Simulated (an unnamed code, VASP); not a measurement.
# ZnBr2: VASP beside the unnamed code, part 2 of 3

Wanted: the spread between two codes on one cell, functional and k mesh.  The cell comes out of the VASP series on this material, whose earlier steps may have relaxed, scaled or displaced it; both programs get it as it stands.

VASP 6.6.1 and the unnamed code.

So far: The structure; the unnamed code: zone-centre phonons, PBEsol.

## Step 3: VASP: zone-centre phonons, PBEsol

Level of this step: PBEsol; plane waves and PAW (Zn, Br) (VASP).

The same cell, functional and mesh now go to VASP, with its own data sets and cutoff.

Lines of VASP's logs that name or quote its potential files are left out.

Contents of INCAR:

```
SYSTEM = ZnBr2
PREC = Accurate
ENCUT = 400
EDIFF = 1E-08
NELM = 100
ISMEAR = 0
SIGMA = 0.02
LREAL = .FALSE.
ALGO = Normal
GGA = PS
NBANDS = 19
LORBIT = 11
LWAVE = .FALSE.
LCHARG = .FALSE.
KPAR = 4
IBRION = 8
LEPSILON = .TRUE.
```

Contents of POSCAR:

```
ZnBr2
1.0
    3.1604700000     -2.1405320000      0.0000000000
    3.1604700000      2.1405320000      0.0000000000
   -1.2406700000      0.0000000000      6.9558430000
Zn Br
1 2
Direct
    0.0000000000      0.0000000000      0.0000000000
    0.2703384834      0.2703384834      0.7969717345
    0.7296615166      0.7296615166      0.2030282655
```

Contents of KPOINTS:

```
Automatic mesh
0
Gamma
12 12 6
0 0 0
```

The projector-augmented-wave data sets are Zn and Br (PBE family, release 64).

Command:

```bash
> mpirun -np 4 vasp_std
```

The program printed:

```text
[banner, memory and clock lines left out]
running    4 mpi-ranks, on    1 nodes
 distrk:  each k-point on    1 cores,    4 groups
 distr:  one band on    1 cores,    1 groups

 POSCAR found type information on POSCAR ZnBr
 POSCAR found :  2 types and       3 ions
|                                                                             |
|               ----> ADVICE to this user running VASP <----                  |
|                                                                             |
|     You enforced a specific xc type in the INCAR file but a different       |
|     [... a line on the potential file left out ...]
|     I HOPE YOU KNOW WHAT YOU ARE DOING!                                     |
|                                                                             |

 LDA part: xc-table for (Slater+PW92), standard interpolation
 POSCAR, INCAR and KPOINTS ok, starting setup
 FFT: planning ... GRIDC
 FFT: planning ... GRID_SOFT
 FFT: planning ... GRID
 WAVECAR not read
 entering main loop
       N       E                     dE             d eps       ncg     rms          rms(c)
DAV:   1     0.159409973573E+03    0.15941E+03   -0.10381E+04  9196   0.111E+03
DAV:   2     0.718260577457E+01   -0.15223E+03   -0.14606E+03 10852   0.252E+02
DAV:   3    -0.774283189283E+01   -0.14925E+02   -0.14867E+02 10672   0.846E+01
DAV:   4    -0.797373532958E+01   -0.23090E+00   -0.23078E+00 11235   0.116E+01
DAV:   5    -0.797558164249E+01   -0.18463E-02   -0.18462E-02 11068   0.964E-01    0.611E+00
DAV:   6    -0.758257374914E+01    0.39301E+00   -0.84483E-01 10620   0.325E+01    0.453E+00
DAV:   7    -0.755123552344E+01    0.31338E-01   -0.37284E-01 10557   0.438E+00    0.159E+00
DAV:   8    -0.754860552867E+01    0.26300E-02   -0.23606E-02 11562   0.206E+00    0.342E-01
DAV:   9    -0.754810577093E+01    0.49976E-03   -0.50563E-03 11211   0.152E+00    0.701E-02
DAV:  10    -0.754810699881E+01   -0.12279E-05   -0.73948E-04 11970   0.419E-01    0.450E-02
DAV:  11    -0.754813962386E+01   -0.32625E-04   -0.11771E-04 10104   0.134E-01    0.168E-02
DAV:  12    -0.754814178251E+01   -0.21587E-05   -0.36505E-05 11143   0.103E-01    0.785E-03
DAV:  13    -0.754814176079E+01    0.21720E-07   -0.46702E-06 11429   0.503E-02    0.254E-03
DAV:  14    -0.754814243442E+01   -0.67364E-06   -0.12548E-06  9754   0.940E-03    0.145E-03
DAV:  15    -0.754814243143E+01    0.29972E-08   -0.26544E-07 11359   0.732E-03    0.504E-04
DAV:  16    -0.754814245306E+01   -0.21628E-07   -0.16278E-08  8230   0.180E-03    0.345E-04
DAV:  17    -0.754814245576E+01   -0.27048E-08   -0.90375E-09  7769   0.203E-03
   1 F= -.75481425E+01 E0= -.75481425E+01  d E =-.362378E-16
 Linear response reoptimize wavefunctions to high precision
DAV:   1    -0.754814245636E+01   -0.59617E-09   -0.12268E-09  6753   0.297E-04
DAV:   2    -0.754814245638E+01   -0.24102E-10   -0.16194E-10  5192   0.104E-04
 Linear response G [H, r] |phi>, progress :
  Direction:   1
       N       E                     dE             d eps       ncg     rms
RMM:   1    -0.830217113758E+02   -0.83022E+02    0.22345E+02 16927   0.784E+01
RMM:   2    -0.850690817725E+02   -0.20474E+01   -0.11968E+01 16522   0.212E+01
RMM:   3    -0.851589731531E+02   -0.89891E-01   -0.26473E-01 16692   0.327E+00
RMM:   4    -0.851617546967E+02   -0.27815E-02   -0.10706E-02 17465   0.641E-01
RMM:   5    -0.851618747877E+02   -0.12009E-03   -0.77288E-04 17379   0.161E-01
RMM:   6    -0.851618842488E+02   -0.94612E-05   -0.73269E-05 17568   0.442E-02
RMM:   7    -0.851618853236E+02   -0.10748E-05   -0.12111E-05 17531   0.136E-02
RMM:   8    -0.851618852333E+02    0.90382E-07   -0.12450E-06 17398   0.438E-03
RMM:   9    -0.851618853042E+02   -0.70896E-07   -0.74670E-07 15828   0.157E-03
RMM:  10    -0.851618852714E+02    0.32776E-07   -0.19238E-07 12353   0.636E-04
RMM:  11    -0.851618852859E+02   -0.14500E-07    0.36476E-08 10947   0.321E-04
RMM:  12    -0.851618852846E+02    0.12440E-08   -0.39441E-08 10141   0.212E-04
 Linear response G [H, r] |phi>, progress :
  Direction:   2
       N       E                     dE             d eps       ncg     rms
RMM:   1    -0.884797432234E+02   -0.88480E+02    0.14434E+02 17288   0.752E+01
RMM:   2    -0.854261340887E+02    0.30536E+01   -0.10116E+01 16632   0.199E+01
RMM:   3    -0.855326748377E+02   -0.10654E+00   -0.24402E-01 16733   0.319E+00
RMM:   4    -0.855345525979E+02   -0.18778E-02   -0.94903E-03 17399   0.617E-01
RMM:   5    -0.855346343033E+02   -0.81705E-04   -0.84873E-04 17381   0.160E-01
RMM:   6    -0.855346369592E+02   -0.26559E-05   -0.80995E-05 17515   0.447E-02
RMM:   7    -0.855346376806E+02   -0.72139E-06   -0.15060E-05 17512   0.139E-02
RMM:   8    -0.855346376314E+02    0.49127E-07   -0.19550E-06 17377   0.467E-03
RMM:   9    -0.855346376748E+02   -0.43319E-07   -0.92942E-07 15617   0.167E-03
[...]
RMM:   5    -0.483233024449E+00   -0.10679E-01   -0.15236E-02 16339   0.615E-01    0.145E-01
RMM:   6    -0.486791723999E+00   -0.35587E-02   -0.91154E-04 16810   0.149E-01    0.682E-02
RMM:   7    -0.490617416017E+00   -0.38257E-02   -0.33127E-04 15951   0.968E-02    0.256E-02
RMM:   8    -0.491324580003E+00   -0.70716E-03   -0.42453E-05 15661   0.317E-02    0.710E-03
RMM:   9    -0.491509483450E+00   -0.18490E-03   -0.10759E-05 16412   0.153E-02    0.262E-03
[...]
RMM:   9    -0.209763743063E+00   -0.10870E-06   -0.31493E-11 16453   0.663E-05    0.605E-06
RMM:  10    -0.209763714536E+00    0.28527E-07   -0.12620E-10 17090   0.190E-05    0.204E-06
RMM:  11    -0.209763703924E+00    0.10612E-07   -0.20917E-10 15366   0.108E-05    0.462E-07
RMM:  12    -0.209763700823E+00    0.31016E-08   -0.24577E-10 11577   0.598E-06    0.186E-07
 first order change of Fermi-energy   0.30271E-04
 force on displaced ion       1 direction 2 :   0.000   0.881   0.000
 Born effective charge ion    1 direction 2 :   0.000   2.832   0.000
 Linear response progress:
  Degree of freedom:   3/  6
       N       E                     dE             d eps       ncg     rms          rms(c)
RMM:   1    -0.217253178016E+00   -0.21725E+00   -0.76580E-03 13376   0.192E+00
RMM:   2    -0.215920680847E+00    0.13325E-02   -0.24213E-03 14929   0.303E-01    0.107E-01
RMM:   3    -0.215102535409E+00    0.81815E-03   -0.24033E-04 16604   0.746E-02    0.732E-02
RMM:   4    -0.214430241681E+00    0.67229E-03   -0.10792E-04 16263   0.481E-02    0.297E-02
RMM:   5    -0.214155225485E+00    0.27502E-03   -0.42406E-05 17324   0.342E-02    0.659E-03
RMM:   6    -0.214166668409E+00   -0.11443E-04   -0.39744E-06 16959   0.982E-03    0.303E-03
RMM:   7    -0.214190822622E+00   -0.24154E-04   -0.48669E-07 16741   0.296E-03    0.502E-04
RMM:   8    -0.214190648791E+00    0.17383E-06   -0.71130E-08 17167   0.105E-03    0.141E-04
RMM:   9    -0.214190364160E+00    0.28463E-06   -0.92299E-09 17095   0.441E-04    0.751E-05
RMM:  10    -0.214190517990E+00   -0.15383E-06   -0.79648E-10 17246   0.151E-04    0.103E-05
RMM:  11    -0.214190527367E+00   -0.93778E-08   -0.14652E-10 17081   0.367E-05    0.603E-06
 first order change of Fermi-energy   0.37445E-04
 force on displaced ion       1 direction 3 :   4.507   0.000  -6.851
 Born effective charge ion    1 direction 3 :   0.024   0.000   1.060
 Linear response progress:
  Degree of freedom:   4/  6
       N       E                     dE             d eps       ncg     rms          rms(c)
RMM:   1    -0.136652173888E+00   -0.13665E+00    0.83241E-02 21478   0.190E+00
RMM:   2    -0.134960456608E+00    0.16917E-02   -0.43330E-03 14776   0.456E-01    0.108E-01
RMM:   3    -0.135243848414E+00   -0.28339E-03   -0.16629E-04 16374   0.926E-02    0.572E-02
RMM:   4    -0.135538480589E+00   -0.29463E-03   -0.51784E-05 16754   0.414E-02    0.897E-03
RMM:   5    -0.135543679248E+00   -0.51987E-05   -0.20375E-06 16592   0.106E-02    0.451E-03
RMM:   6    -0.135535283806E+00    0.83954E-05   -0.34329E-07 15857   0.414E-03    0.153E-03
RMM:   7    -0.135537148322E+00   -0.18645E-05   -0.27881E-08 16859   0.120E-03    0.604E-04
RMM:   8    -0.135539081903E+00   -0.19336E-05   -0.69112E-09 15673   0.551E-04    0.130E-04
RMM:   9    -0.135539010155E+00    0.71748E-07   -0.15892E-09 17142   0.185E-04    0.433E-05
RMM:  10    -0.135539172589E+00   -0.16243E-06   -0.10868E-10 15741   0.747E-05    0.145E-05
RMM:  11    -0.135539183026E+00   -0.10437E-07    0.12450E-10 16103   0.480E-05    0.834E-06
RMM:  12    -0.135539170144E+00    0.12883E-07   -0.23848E-10 17082   0.155E-05    0.359E-06
RMM:  13    -0.135539186425E+00   -0.16282E-07   -0.26899E-10 15428   0.891E-06    0.947E-07
RMM:  14    -0.135539186897E+00   -0.47140E-09   -0.15673E-10 14328   0.631E-06    0.208E-07
 first order change of Fermi-energy  -0.31632E+00
 force on displaced ion       2 direction 1 :  -2.555   0.000   2.123
 Born effective charge ion    2 direction 1 :  -1.333   0.000   0.035
 Linear response progress:
  Degree of freedom:   5/  6
       N       E                     dE             d eps       ncg     rms          rms(c)
RMM:   1    -0.139828278246E+00   -0.13983E+00    0.70640E-02 38598   0.180E+00
RMM:   2    -0.137945736653E+00    0.18825E-02   -0.42973E-03 27677   0.433E-01    0.640E-02
RMM:   3    -0.138169276790E+00   -0.22354E-03   -0.14298E-04 29638   0.832E-02    0.337E-02
RMM:   4    -0.138406365471E+00   -0.23709E-03   -0.28730E-05 30324   0.331E-02    0.660E-03
RMM:   5    -0.138439547739E+00   -0.33182E-04   -0.14308E-06 30972   0.826E-03    0.315E-03
RMM:   6    -0.138432527729E+00    0.70200E-05   -0.23321E-07 29684   0.268E-03    0.826E-04
RMM:   7    -0.138433149507E+00   -0.62178E-06   -0.28240E-08 30360   0.915E-04    0.127E-04
RMM:   8    -0.138434345430E+00   -0.11959E-05   -0.67029E-09 29626   0.327E-04    0.424E-05
RMM:   9    -0.138434224445E+00    0.12098E-06   -0.12275E-09 29169   0.158E-04    0.150E-05
RMM:  10    -0.138434253379E+00   -0.28934E-07   -0.69376E-10 31421   0.443E-05    0.932E-06
RMM:  11    -0.138434321949E+00   -0.68570E-07   -0.29361E-10 28848   0.246E-05    0.346E-06
RMM:  12    -0.138434317660E+00    0.42889E-08   -0.22938E-10 28022   0.118E-05    0.798E-07
 first order change of Fermi-energy   0.10114E-05
 force on displaced ion       2 direction 2 :   0.004  -0.502  -0.001
 Born effective charge ion    2 direction 2 :  -0.001  -1.415  -0.000
 Linear response progress:
  Degree of freedom:   6/  6
       N       E                     dE             d eps       ncg     rms          rms(c)
RMM:   1    -0.163997450505E+00   -0.16400E+00    0.78010E-02 21581   0.185E+00
RMM:   2    -0.162086593515E+00    0.19109E-02   -0.39275E-03 15333   0.422E-01    0.119E-01
RMM:   3    -0.162103204306E+00   -0.16611E-04   -0.13985E-04 16582   0.806E-02    0.603E-02
RMM:   4    -0.162146223115E+00   -0.43019E-04   -0.36048E-05 16918   0.343E-02    0.169E-02
RMM:   5    -0.162146416146E+00   -0.19303E-06   -0.80871E-06 16930   0.154E-02    0.472E-03
RMM:   6    -0.162139438377E+00    0.69778E-05   -0.38693E-07 16018   0.346E-03    0.305E-03
RMM:   7    -0.162130469733E+00    0.89686E-05   -0.40417E-07 15928   0.305E-03    0.477E-04
RMM:   8    -0.162130919444E+00   -0.44971E-06   -0.15823E-08 16979   0.788E-04    0.366E-04
RMM:   9    -0.162131920389E+00   -0.10009E-05   -0.82671E-09 15212   0.503E-04    0.660E-05
RMM:  10    -0.162131797430E+00    0.12296E-06   -0.86644E-09 17179   0.118E-04    0.386E-05
RMM:  11    -0.162131898131E+00   -0.10070E-06   -0.34501E-09 15785   0.780E-05    0.101E-05
RMM:  12    -0.162131933485E+00   -0.35354E-07    0.90806E-10 17507   0.174E-05    0.576E-06
RMM:  13    -0.162131929223E+00    0.42612E-08    0.62289E-10 15429   0.134E-05    0.113E-06
 first order change of Fermi-energy  -0.88198E-01
 force on displaced ion       2 direction 3 :   2.126   0.000  -4.802
 Born effective charge ion    2 direction 3 :  -0.012   0.000  -0.529
 Born effective charges drift removed
 Linear response finished
```

Hardware: 4 MPI ranks of Intel Xeon 6975P-C (Granite Rapids), shared host.

From OUTCAR (step 3):

```text
ion  position               nearest neighbor table
   1  0.000  0.000  0.000-   2 2.42   3 2.42   3 2.83   3 2.83   2 2.83   2 2.83
   2  0.270  0.270  0.797-   1 2.42   1 2.83   1 2.83
   3  0.730  0.730  0.203-   1 2.42   1 2.83   1 2.83

  LATTYP: Found a base centered monoclinic cell.
 ALAT       =     6.3209400000
 B/A-ratio  =     0.6772828092
 C/A-ratio  =     1.1178119037
 COS(beta)  =    -0.1755924679

 Subroutine GETGRP returns: Found  4 space group operations
 (whereof  4 operations were pure point group operations)

The static configuration has the point symmetry C_2h.

 Found    242 irreducible k-points:

   k-points           NKPTS =    242   k-points in BZ     NKDIM =    242   number of bands    NBANDS=     19

   dimension x,y,z NGX =    28 NGY =   28 NGZ =   48
   dimension x,y,z NGXF=    56 NGYF=   56 NGZF=   96

   ENCUT  =  400.0 eV  29.40 Ry    5.42 a.u.   6.22  6.22 11.52*2*pi/ulx,y,z

   NELECT =      26.0000    total number of electrons

 k-points in reciprocal lattice and weights: Automatic mesh
   0.00000000  0.00000000  0.00000000       0.001
   0.08333333  0.00000000  0.00000000       0.005
   0.16666667  0.00000000  0.00000000       0.005
   0.25000000  0.00000000  0.00000000       0.005
   0.33333333  0.00000000  0.00000000       0.005
   0.41666667  0.00000000  0.00000000       0.005
   0.50000000  0.00000000  0.00000000       0.002
   0.08333333  0.08333333  0.00000000       0.002
   0.16666667  0.08333333 -0.00000000       0.005
[...]
-0.41666667  0.41666667  0.50000000       0.002
   0.50000000  0.50000000  0.50000000       0.001

 average (electrostatic) potential at core
       1 -38.8093       2 -65.3933       3 -65.3933

  Total       -0.9695560     -1.8108678     -0.1687945      0.0000000      0.0000000      0.0021575
  in kB      -16.5055617    -30.8279157     -2.8735297      0.0000000      0.0000000      0.0367285
  external PRESSURE =     -16.7356691 kB  Pullay stress =       0.0000000 kB

  energy-cutoff  :      400.00
  volume of cell :       94.11
      direct lattice vectors                 reciprocal lattice vectors
     3.160470000 -2.140532000  0.000000000     0.158204318 -0.233586791  0.028217910
     3.160470000  2.140532000  0.000000000     0.158204318  0.233586791  0.028217910
    -1.240670000  0.000000000  6.955843000     0.000000000  0.000000000  0.143764027

 POSITION                                       TOTAL-FORCE (eV/Angst)
 -----------------------------------------------------------------------------------
      0.00000      0.00000      0.00000         0.000000      0.000000      0.000000
      0.72001      0.00000      5.54361        -0.001559      0.000000      0.000003
      4.36026      0.00000      1.41223         0.001559      0.000000     -0.000003
 -----------------------------------------------------------------------------------
    total drift:                               -0.000000     -0.000000     -0.000000

 MACROSCOPIC STATIC DIELECTRIC TENSOR (including local field effects in DFT)
 ------------------------------------------------------
           4.052519     0.000000    -0.054345
           0.000000     3.924254     0.000000
          -0.054344     0.000000     2.689055
 ------------------------------------------------------

 PIEZOELECTRIC TENSOR (including local field effects)  for field in x, y, z        (C/m^2)
          XX          YY          ZZ          XY          YZ          ZX
  --------------------------------------------------------------------------------
  x     0.00000     0.00000     0.00000     0.00000     0.00000     0.00000
  y     0.00000     0.00000     0.00000     0.00000     0.00000     0.00000
  z     0.00000     0.00000     0.00000     0.00000     0.00000     0.00000

 BORN EFFECTIVE CHARGES (including local field effects) (in |e|, cummulative output)
 ---------------------------------------------------------------------------------
 ion    1
    1     2.66756     0.00000     0.02412
    2     0.00000     2.83169     0.00000
    3    -0.06945     0.00000     1.05759
 ion    2
    1    -1.33378     0.00000    -0.01206
    2     0.00000    -1.41585     0.00000
    3     0.03472     0.00000    -0.52880
 ion    3
    1    -1.33378     0.00000    -0.01206
    2     0.00000    -1.41585     0.00000
    3     0.03472     0.00000    -0.52880

 Eigenvectors and eigenvalues of the dynamical matrix
 ----------------------------------------------------

   1 f  =    7.524659 THz    47.278827 2PiTHz  250.995608 cm-1    31.119475 meV
             X         Y         Z           dx          dy          dz
      0.000000  0.000000  0.000000    -0.551741   -0.000000    0.636701
      0.720014  0.000000  5.543610     0.249611    0.000000   -0.287735
      4.360256  0.000000  1.412233     0.249611   -0.000000   -0.287735

   2 f  =    4.640623 THz    29.157894 2PiTHz  154.794521 cm-1    19.192066 meV
             X         Y         Z           dx          dy          dz
      0.000000  0.000000  0.000000    -0.000000   -0.000000    0.000000
      0.720014  0.000000  5.543610     0.274183    0.000000   -0.651785
      4.360256  0.000000  1.412233    -0.274183   -0.000000    0.651785

   3 f  =    2.915484 THz    18.318527 2PiTHz   97.250080 cm-1    12.057468 meV
             X         Y         Z           dx          dy          dz
      0.000000  0.000000  0.000000     0.642780    0.000000    0.558679
      0.720014  0.000000  5.543610    -0.280867    0.000000   -0.241805
      4.360256  0.000000  1.412233    -0.280867   -0.000000   -0.241805

   4 f  =    2.168899 THz    13.627594 2PiTHz   72.346680 cm-1     8.969841 meV
             X         Y         Z           dx          dy          dz
      0.000000  0.000000  0.000000     0.000000   -0.000000   -0.000000
      0.720014  0.000000  5.543610     0.651785   -0.000000    0.274183
      4.360256  0.000000  1.412233    -0.651785    0.000000   -0.274183

   5 f  =    2.134896 THz    13.413947 2PiTHz   71.212464 cm-1     8.829216 meV
             X         Y         Z           dx          dy          dz
      0.000000  0.000000  0.000000     0.000000    0.000000    0.000000
      0.720014  0.000000  5.543610    -0.000000   -0.707107   -0.000000
      4.360256  0.000000  1.412233     0.000000    0.707107    0.000000

   6 f  =    0.050495 THz     0.317269 2PiTHz    1.684328 cm-1     0.208830 meV
             X         Y         Z           dx          dy          dz
      0.000000  0.000000  0.000000     0.000000    0.558157   -0.000000
      0.720014  0.000000  5.543610     0.000000    0.586712   -0.000000
      4.360256  0.000000  1.412233     0.000000    0.586712   -0.000000

   7 f/i=    0.001196 THz     0.007513 2PiTHz    0.039886 cm-1     0.004945 meV
             X         Y         Z           dx          dy          dz
      0.000000  0.000000  0.000000    -0.399522    0.000000    0.361392
      0.720014  0.000000  5.543610    -0.441793    0.000000    0.399635
      4.360256  0.000000  1.412233    -0.441793    0.000000    0.399635

   8 f/i=    0.051111 THz     0.321142 2PiTHz    1.704889 cm-1     0.211379 meV
             X         Y         Z           dx          dy          dz
      0.000000  0.000000  0.000000    -0.350426    0.000000   -0.389725
      0.720014  0.000000  5.543610    -0.404509    0.000000   -0.446128
      4.360256  0.000000  1.412233    -0.404509    0.000000   -0.446128

   9 f/i=    2.187106 THz    13.741995 2PiTHz   72.954017 cm-1     9.045141 meV
             X         Y         Z           dx          dy          dz
      0.000000  0.000000  0.000000    -0.000000   -0.829735   -0.000000
      0.720014  0.000000  5.543610    -0.000000    0.394677   -0.000000
      4.360256  0.000000  1.412233    -0.000000    0.394677   -0.000000

 MACROSCOPIC STATIC DIELECTRIC TENSOR IONIC CONTRIBUTION
 ------------------------------------------------------
           5.465450     0.000000     1.292960
           0.000000    -0.000000    -0.000000
           1.292960    -0.000000     0.617470
 ------------------------------------------------------

 ELASTIC MODULI CONTR FROM IONIC RELAXATION (kBar)
 Direction    XX          YY          ZZ          XY          YZ          ZX
 --------------------------------------------------------------------------------
 XX        -238.7804   -200.1278   -288.9300      0.0000     -0.0000    166.1209
 YY        -200.1278   -189.9296   -200.8060      0.0000     -0.0000    177.8409
 ZZ        -288.9300   -200.8060   -426.6520      0.0000     -0.0000    129.0793
 XY           0.0000      0.0000      0.0000   -123.2599     95.1431     -0.0000
 YZ          -0.0000     -0.0000     -0.0000     95.1431    -73.4400      0.0000
 ZX         166.1209    177.8409    129.0793     -0.0000      0.0000   -182.7319
 --------------------------------------------------------------------------------

 PIEZOELECTRIC TENSOR IONIC CONTR  for field in x, y, z        (C/m^2)
          XX          YY          ZZ          XY          YZ          ZX
  --------------------------------------------------------------------------------
  x     0.00000    -0.00000     0.00000     0.00000    -0.00000     0.00000
  y    -0.00000    -0.00000     0.00000     0.00000    -0.00000     0.00000
  z     0.00000     0.00000     0.00000     0.00000    -0.00000    -0.00000
```

Energies printed during the response cycles are not total energies of the cell. With imaginary modes the cell is no minimum, so the ionic parts of its dielectric, piezoelectric and elastic tensors have no meaning.

(Part 2 of 3 ends here.)

[Lines on the potential files, build, host, timing and source positions are cut from VASP's logs without a mark.]

[Logs are printed without paths, hosts, clocks, repeated set-up lines and the standing remarks that a program may print on its own settings, such as how far it seeks lower states.]

[Hosts, paths, dates, database ids (printed as entryN), source tags and the programs' standing remarks are cut or masked in the printed files.]
